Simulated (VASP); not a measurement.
# MgO (Fm-3m) in VASP: single point with PBEsol

Aim: the single point of MgO with PBEsol.

All numbers are computed with VASP 6.6.1; they aren't measurements. Logs are shortened: lines on timing, memory, paths and dates and some standing lists are left out, and cuts for length are marked.

**The experiment to reproduce.**

“Electronic structure of alkaline earth and post-transition metal oxides”, 2009, arxiv:0908.1581 quotes, for a bulk crystal of MgO: band gap 7.83 eV.

How close the calculation comes is told below.

## (1) The cell of the first run

Symmetry: Fm-3m, No. 225, cubic system. Conventional cell: a = 4.214 Å, b = 4.214 Å, c = 4.214 Å, α = 90.00°, β = 90.00°, γ = 90.00°. Mg (site symmetry m-3m) has 6 O at 2.11 Å within 2.8 Å. O (site symmetry m-3m) has 6 Mg at 2.11 Å within 2.8 Å.

## (2) Single point, PBEsol

Input file INCAR:

```
SYSTEM = MgO
  ALGO = Normal
  EDIFF = 1E-6
  ENCUT = 520
  GGA = PS
  ISIF = 2
  ISMEAR = 0
  LASPH = .TRUE.
  LCHARG = .FALSE.
  LREAL = .FALSE.
  LWAVE = .FALSE.
  NBANDS = 11
  NELM = 100
  PREC = Accurate
  SIGMA = 0.01
```

Input file KPOINTS:

```
k-points
0
G
  9 9 9
  0 0 0
```

Input file POSCAR:

```
MgO
1.0
    0.0000000000      2.1071466749      2.1071466749
    2.1071466749      0.0000000000      2.1071466749
    2.1071466749      2.1071466749      0.0000000000
Mg O
1 1
Direct
    0.0000000000      0.0000000000      0.0000000000
    0.5000000000      0.5000000000      0.5000000000
```

Potentials or basis: VASP PAW PBE potentials, release 64 (Mg, O).

Started as:

```
> cat potpaw_PBE.64/Mg/POTCAR potpaw_PBE.64/O/POTCAR > POTCAR
> mpirun -np 1 vasp_std > vasp.out
```

OUTCAR:

```text
SYSTEM = MgO
   EDIFF = 1E-6
   ENCUT = 520
   GGA = PS
   ISIF = 2
   ISMEAR = 0
   LASPH = .TRUE.
   LREAL = .FALSE.
   NELM = 100
   PREC = Accurate

 ion  position               nearest neighbor table
   1  0.000  0.000  0.000-   2 2.11   2 2.11   2 2.11   2 2.11   2 2.11   2 2.11
   2  0.500  0.500  0.500-   1 2.11   1 2.11   1 2.11   1 2.11   1 2.11   1 2.11

  LATTYP: Found a face centered cubic cell.
 ALAT       =     4.2142933498

  Lattice vectors:

 A1 = (   0.0000000000,   2.1071466749,   2.1071466749)
 A2 = (   2.1071466749,   0.0000000000,   2.1071466749)
 A3 = (   2.1071466749,   2.1071466749,   0.0000000000)

Analysis of symmetry for initial positions (statically):
=====================================================================
 Subroutine PRICEL returns:
 Original cell was already a primitive cell.

 Routine SETGRP: Setting up the symmetry group for a
 face centered cubic supercell.

 Subroutine GETGRP returns: Found 48 space group operations
 (whereof 48 operations were pure point group operations)
 out of a pool of 48 trial point group operations.

The static configuration has the point symmetry O_h .

Analysis of symmetry for dynamics (positions and initial velocities):
=====================================================================
 Subroutine PRICEL returns:
 Original cell was already a primitive cell.

 Routine SETGRP: Setting up the symmetry group for a
 face centered cubic supercell.

 Subroutine GETGRP returns: Found 48 space group operations
 (whereof 48 operations were pure point group operations)
 out of a pool of 48 trial point group operations.

The dynamic configuration has the point symmetry O_h .

 Subroutine INISYM returns: Found 48 space group operations
 (whereof 48 operations are pure point group operations),
 and found     1 'primitive' translations

----------------------------------------------------------------------------------------

                                     Primitive cell

  volume of cell :      18.7117

  direct lattice vectors                    reciprocal lattice vectors
     0.000000000  2.107146675  2.107146675    -0.237287706  0.237287706  0.237287706
     2.107146675  0.000000000  2.107146675     0.237287706 -0.237287706  0.237287706
     2.107146675  2.107146675  0.000000000     0.237287706  0.237287706 -0.237287706

  length of vectors
     2.979955406  2.979955406  2.979955406     0.410994362  0.410994362  0.410994362

  position of ions in fractional coordinates (direct lattice)
     0.000000000  0.000000000  0.000000000
     0.500000000  0.500000000  0.500000000

  ion indices of the primitive-cell ions
   primitive index   ion index
                 1           1
                 2           2

----------------------------------------------------------------------------------------

 KPOINTS: k-points

Automatic generation of k-mesh.
 Grid dimensions read from file:
 generate k-points for:    9    9    9

 Generating k-lattice:

  Cartesian coordinates                     Fractional coordinates (reciprocal lattice)
    -0.026365301  0.026365301  0.026365301     0.111111111  0.000000000  0.000000000
     0.026365301 -0.026365301  0.026365301     0.000000000  0.111111111  0.000000000
     0.026365301  0.026365301 -0.026365301     0.000000000  0.000000000  0.111111111

  Length of vectors
     0.045666040  0.045666040  0.045666040

  Shift w.r.t. Gamma in fractional coordinates (k-lattice)
     0.000000000  0.000000000  0.000000000

 Subroutine IBZKPT returns following result:
 ===========================================

 Found     35 irreducible k-points:

 Following reciprocal coordinates:
            Coordinates               Weight
  0.000000  0.000000  0.000000      1.000000
  0.111111  0.000000  0.000000      8.000000
  0.222222  0.000000  0.000000      8.000000
  0.333333  0.000000  0.000000      8.000000
  0.444444  0.000000  0.000000      8.000000
  0.111111  0.111111  0.000000      6.000000
[... 16 lines left out ...]
 -0.333333  0.333333  0.000000     12.000000
  0.444444  0.444444  0.000000      6.000000
 [... further k-points ...]
   k-points           NKPTS =     35   k-points in BZ     NKDIM =     35   number of bands    NBANDS=     11
   number of dos      NEDOS =    301   number of ions     NIONS =      2
   total plane-waves  NPLWV =  13824
   dimension x,y,z NGX =    24 NGY =   24 NGZ =   24
   dimension x,y,z NGXF=    48 NGYF=   48 NGZF=   48
   ions per type =               1   1
   NGX,Y,Z   is equivalent  to a cutoff of  13.39, 13.39, 13.39 a.u.
   NGXF,Y,Z  is equivalent  to a cutoff of  26.78, 26.78, 26.78 a.u.
 SYSTEM =  MgO
   PREC   = accura    normal or accurate (medium, high low for compatibility)
   ISTART =      0    job   : 0-new  1-cont  2-samecut
   ICHARG =      2    charge: 1-file 2-atom 10-const
   ISPIN  =      1    spin polarized calculation?
   LNONCOLLINEAR =      F non collinear calculations
   LSORBIT =      F    spin-orbit coupling
   LASPH  =      T    aspherical Exc in radial PAW
   ENCUT  =  520.0 eV  38.22 Ry    6.18 a.u.   5.54  5.54  5.54*2*pi/ulx,y,z
   NELM   =    100;   NELMIN=  2; NELMDL= -5     # of ELM steps
   EDIFF  = 0.1E-05   stopping-criterion for ELM
   LREAL  =      F    real-space projection
   EDIFFG = 0.1E-04   stopping-criterion for IOM
   NSW    =      0    number of steps for IOM
   IBRION =     -1    ionic relax: 0-MD 1-quasi-New 2-CG
   NFREE  =      0    steps in history (QN), initial steepest desc. (CG)
   ISIF   =      2    stress and relaxation
   ISYM   =      2    0-nonsym 1-usesym 2-fastsym
   POTIM  = 0.5000    time-step for ionic-motion
   TEBEG  =    0.0;   TEEND  =   0.0 temperature during run
   PSTRESS=    0.0 pullay stress
   NELECT =       8.0000    total number of electrons
   NUPDOWN=      -1.0000    fix difference up-down
   EMIN   =  10.00;   EMAX   =-10.00  energy-range for DOS
   EFERMI =   0.00;   METHOD = LEGACY
   ISMEAR =     0;   SIGMA  =   0.01  broadening in eV -4-tet -1-fermi 0-gaus
   EFERMI_NEDOS =   21; number of points for ismear=-14 and -15
   IALGO  =     38    algorithm
   IMIX   =      4    mixing-type and parameters
     AMIX     =   0.40;   BMIX     =  1.00
     AMIX_MAG =   1.60;   BMIX_MAG =  1.00
  volume/ion in A,a.u.               =       9.36        63.14
  Fermi-wavevector in a.u.,A,eV,Ry     =   1.233294  2.330588 20.694663  1.521015
  Thomas-Fermi vector in A             =   2.368030
   LORBIT       =      0    0 simple, 1 ext, 2 COOP (PROOUT), +10 PAW based schemes
   GGA     = PS    functional components
   LHFCALC =     F    Hartree Fock is set to
   AEXX    =    0.0000 exact exchange contribution
   IVDW    =     0    specifies the selected vdW correction
   LEPSILON=     F    determine dielectric tensor
   LRPA    =     F    only Hartree local field effects (RPA)
 non-spin polarized calculation
 Gauss-broadening in eV      SIGMA  =   0.01
  energy-cutoff  :      520.00
  volume of cell :       18.71
 maximum number of plane-waves:       531
 NGX is ok and might be reduce to    24
   NGX = 11   NGY = 11   NGZ = 11

 number of electron       8.0000005 magnetization

 Free energy of the ion-electron system (eV)
  ---------------------------------------------------
  ext. energy  EPLUGINS =         0.00000000
  ---------------------------------------------------
  free energy    TOTEN  =       -12.51245065 eV

  energy without entropy =      -12.51245065  energy(sigma->0) =      -12.51245065

 E-fermi :   3.1874     XC(G=0): -11.3027

 val. band max:        3.0554273242   @ k =   0.0000   0.0000   0.0000
 cond. band min:       7.6743464667   @ k =   0.0000   0.0000   0.0000
 fundamental gap:      4.6189191424
 Fermi energy:         3.1874262157

 k-point     1 :       0.0000    0.0000    0.0000
  band No.  band energies     occupation
      1     -14.1422      2.00000
      2       3.0554      2.00000
      3       3.0554      2.00000
      4       3.0554      2.00000
      5       7.6743      0.00000
      6      18.6784      0.00000
      7      18.6784      0.00000
      8      18.6784      0.00000
      9      22.5168      0.00000
     10      24.3986      0.00000
     11      24.3986      0.00000

 k-point     2 :       0.1111    0.0000    0.0000
  band No.  band energies     occupation
      1     -14.0101      2.00000
      2       2.2598      2.00000
      3       2.9717      2.00000
      4       2.9717      2.00000
      5       8.4333      0.00000
      6      17.2240      0.00000
      7      18.9707      0.00000
      8      18.9707      0.00000
      9      23.5625      0.00000
     10      23.5625      0.00000
     11      24.4395      0.00000

 k-point     3 :       0.2222    0.0000    0.0000
  band No.  band energies     occupation
      1     -13.6548      2.00000
      2       0.7438      2.00000
      3       2.7679      2.00000
      4       2.7679      2.00000
      5       9.7505      0.00000
      6      15.6802      0.00000
      7      19.4860      0.00000
      8      19.4860      0.00000
      9      22.9597      0.00000
     10      22.9597      0.00000
     11      25.0567      0.00000

 k-point     4 :       0.3333    0.0000    0.0000
  band No.  band energies     occupation
      1     -13.2057      2.00000
      2      -0.6593      2.00000
      3       2.5489      2.00000
      4       2.5489      2.00000
      5      10.5854      0.00000
      6      15.2292      0.00000
      7      19.4764      0.00000
      8      19.4764      0.00000
      9      23.7888      0.00000
     10      23.7888      0.00000
     11      24.3391      0.00000

 k-point     5 :       0.4444    0.0000    0.0000
  band No.  band energies     occupation
      1     -12.8789      2.00000
      2      -1.5040      2.00000
      3       2.4125      2.00000
      4       2.4125      2.00000
      5      10.7814      0.00000
      6      15.4790      0.00000
      7      19.2521      0.00000
      8      19.2521      0.00000
      9      23.8593      0.00000
     10      25.1235      0.00000
     11      25.1235      0.00000
[... 211 lines left out ...]
 k-point    21 :       0.4444    0.3333    0.0000
  band No.  band energies     occupation
      1     -12.7365      2.00000
      2      -0.7549      2.00000
      3       1.5341      2.00000
      4       1.8623      2.00000
      5      12.5842      0.00000
      6      13.1295      0.00000
      7      16.1209      0.00000
      8      21.2999      0.00000
      9      21.4308      0.00000
     10      28.5104      0.00000
     11      29.4750      0.00000

 k-point    22 :      -0.4444    0.3333    0.0000
  band No.  band energies     occupation
      1     -12.5822      2.00000
      2      -0.6718      2.00000
      3       0.6752      2.00000
      4       1.8839      2.00000
      5      12.8379      0.00000
      6      14.3757      0.00000
      7      15.6332      0.00000
      8      21.0576      0.00000
      9      21.2666      0.00000
     10      28.4387      0.00000
     11      29.9716      0.00000

 k-point    23 :      -0.3333    0.3333    0.0000
  band No.  band energies     occupation
      1     -12.5970      2.00000
      2      -0.2100      2.00000
      3      -0.0544      2.00000
      4       2.0442      2.00000
      5      13.1971      0.00000
      6      15.1109      0.00000
      7      15.4627      0.00000
      8      20.6796      0.00000
      9      21.7163      0.00000
     10      26.0755      0.00000
     11      30.4295      0.00000

 k-point    24 :       0.4444    0.4444    0.0000
  band No.  band energies     occupation
      1     -12.6172      2.00000
      2      -1.0117      2.00000
      3       1.7256      2.00000
      4       1.7256      2.00000
      5      12.0766      0.00000
      6      12.8952      0.00000
      7      16.0248      0.00000
      8      21.7831      0.00000
      9      21.7831      0.00000
     10      28.4880      0.00000
     11      29.4310      0.00000

 [... further k-points ...]
[... 5 lines left out ...]
  --------------------------------------------------------------------------------------
  -------------------------------------------------------------------------------------
  Total       -0.0620419     -0.0620419     -0.0620419      0.0000000     -0.0000000      0.0000000
  in kB       -5.3122827     -5.3122827     -5.3122827      0.0000000     -0.0000000      0.0000000
  external PRESSURE =      -5.3122827 kB  Pullay stress =       0.0000000 kB

 VOLUME and BASIS-vectors are now :
 -----------------------------------------------------------------------------
  energy-cutoff  :      520.00
  volume of cell :       18.71
      direct lattice vectors                 reciprocal lattice vectors
     0.000000000  2.107146675  2.107146675    -0.237287706  0.237287706  0.237287706
     2.107146675  0.000000000  2.107146675     0.237287706 -0.237287706  0.237287706
     2.107146675  2.107146675  0.000000000     0.237287706  0.237287706 -0.237287706

 POSITION                                       TOTAL-FORCE (eV/Angst)
 -----------------------------------------------------------------------------------
      0.00000      0.00000      0.00000         0.000000      0.000000      0.000000
      2.10715      2.10715      2.10715         0.000000      0.000000      0.000000
 -----------------------------------------------------------------------------------
    total drift:                               -0.000000     -0.000000      0.000000

  FREE ENERGIE OF THE ION-ELECTRON SYSTEM (eV)
  ---------------------------------------------------
  free  energy   TOTEN  =       -12.5124506516 eV

  energy  without entropy=      -12.5124506516  energy(sigma->0) =      -12.51245065
```

Run time: 5.3 s. Hardware: 1 thread of AMD EPYC 9R45 (Zen 5), shared host; peak memory 0.11 GiB.

What came out:

- Free energy: -12.5125 eV
- Pressure: -0.5 GPa
- Band gap on the k mesh: 4.62 eV

Levels at points of the mesh, in eV from the valence-band top:
```tsv
k point	band 1	band 2	band 3	band 4	band 5	band 6	band 7	band 8
(0.00, 0.00, 0.00)	-17.20	0.00	0.00	0.00	4.62	15.62	15.62	15.62
```

Caveat: the PAW data sets were made with another functional, which shifts forces and pressure a little.

## (3) Comparison with measurements

Step 2. Against the measured gap of MgO, 7.83 eV (quoted in “Electronic structure of alkaline earth and post-transition metal oxides”, 2009, arxiv:0908.1581), the calculated 4.62 eV is off by -3.21 eV. The value is that of PBEsol, without temperature or zero-point motion. Semilocal functionals fall short of measured gaps as a rule.
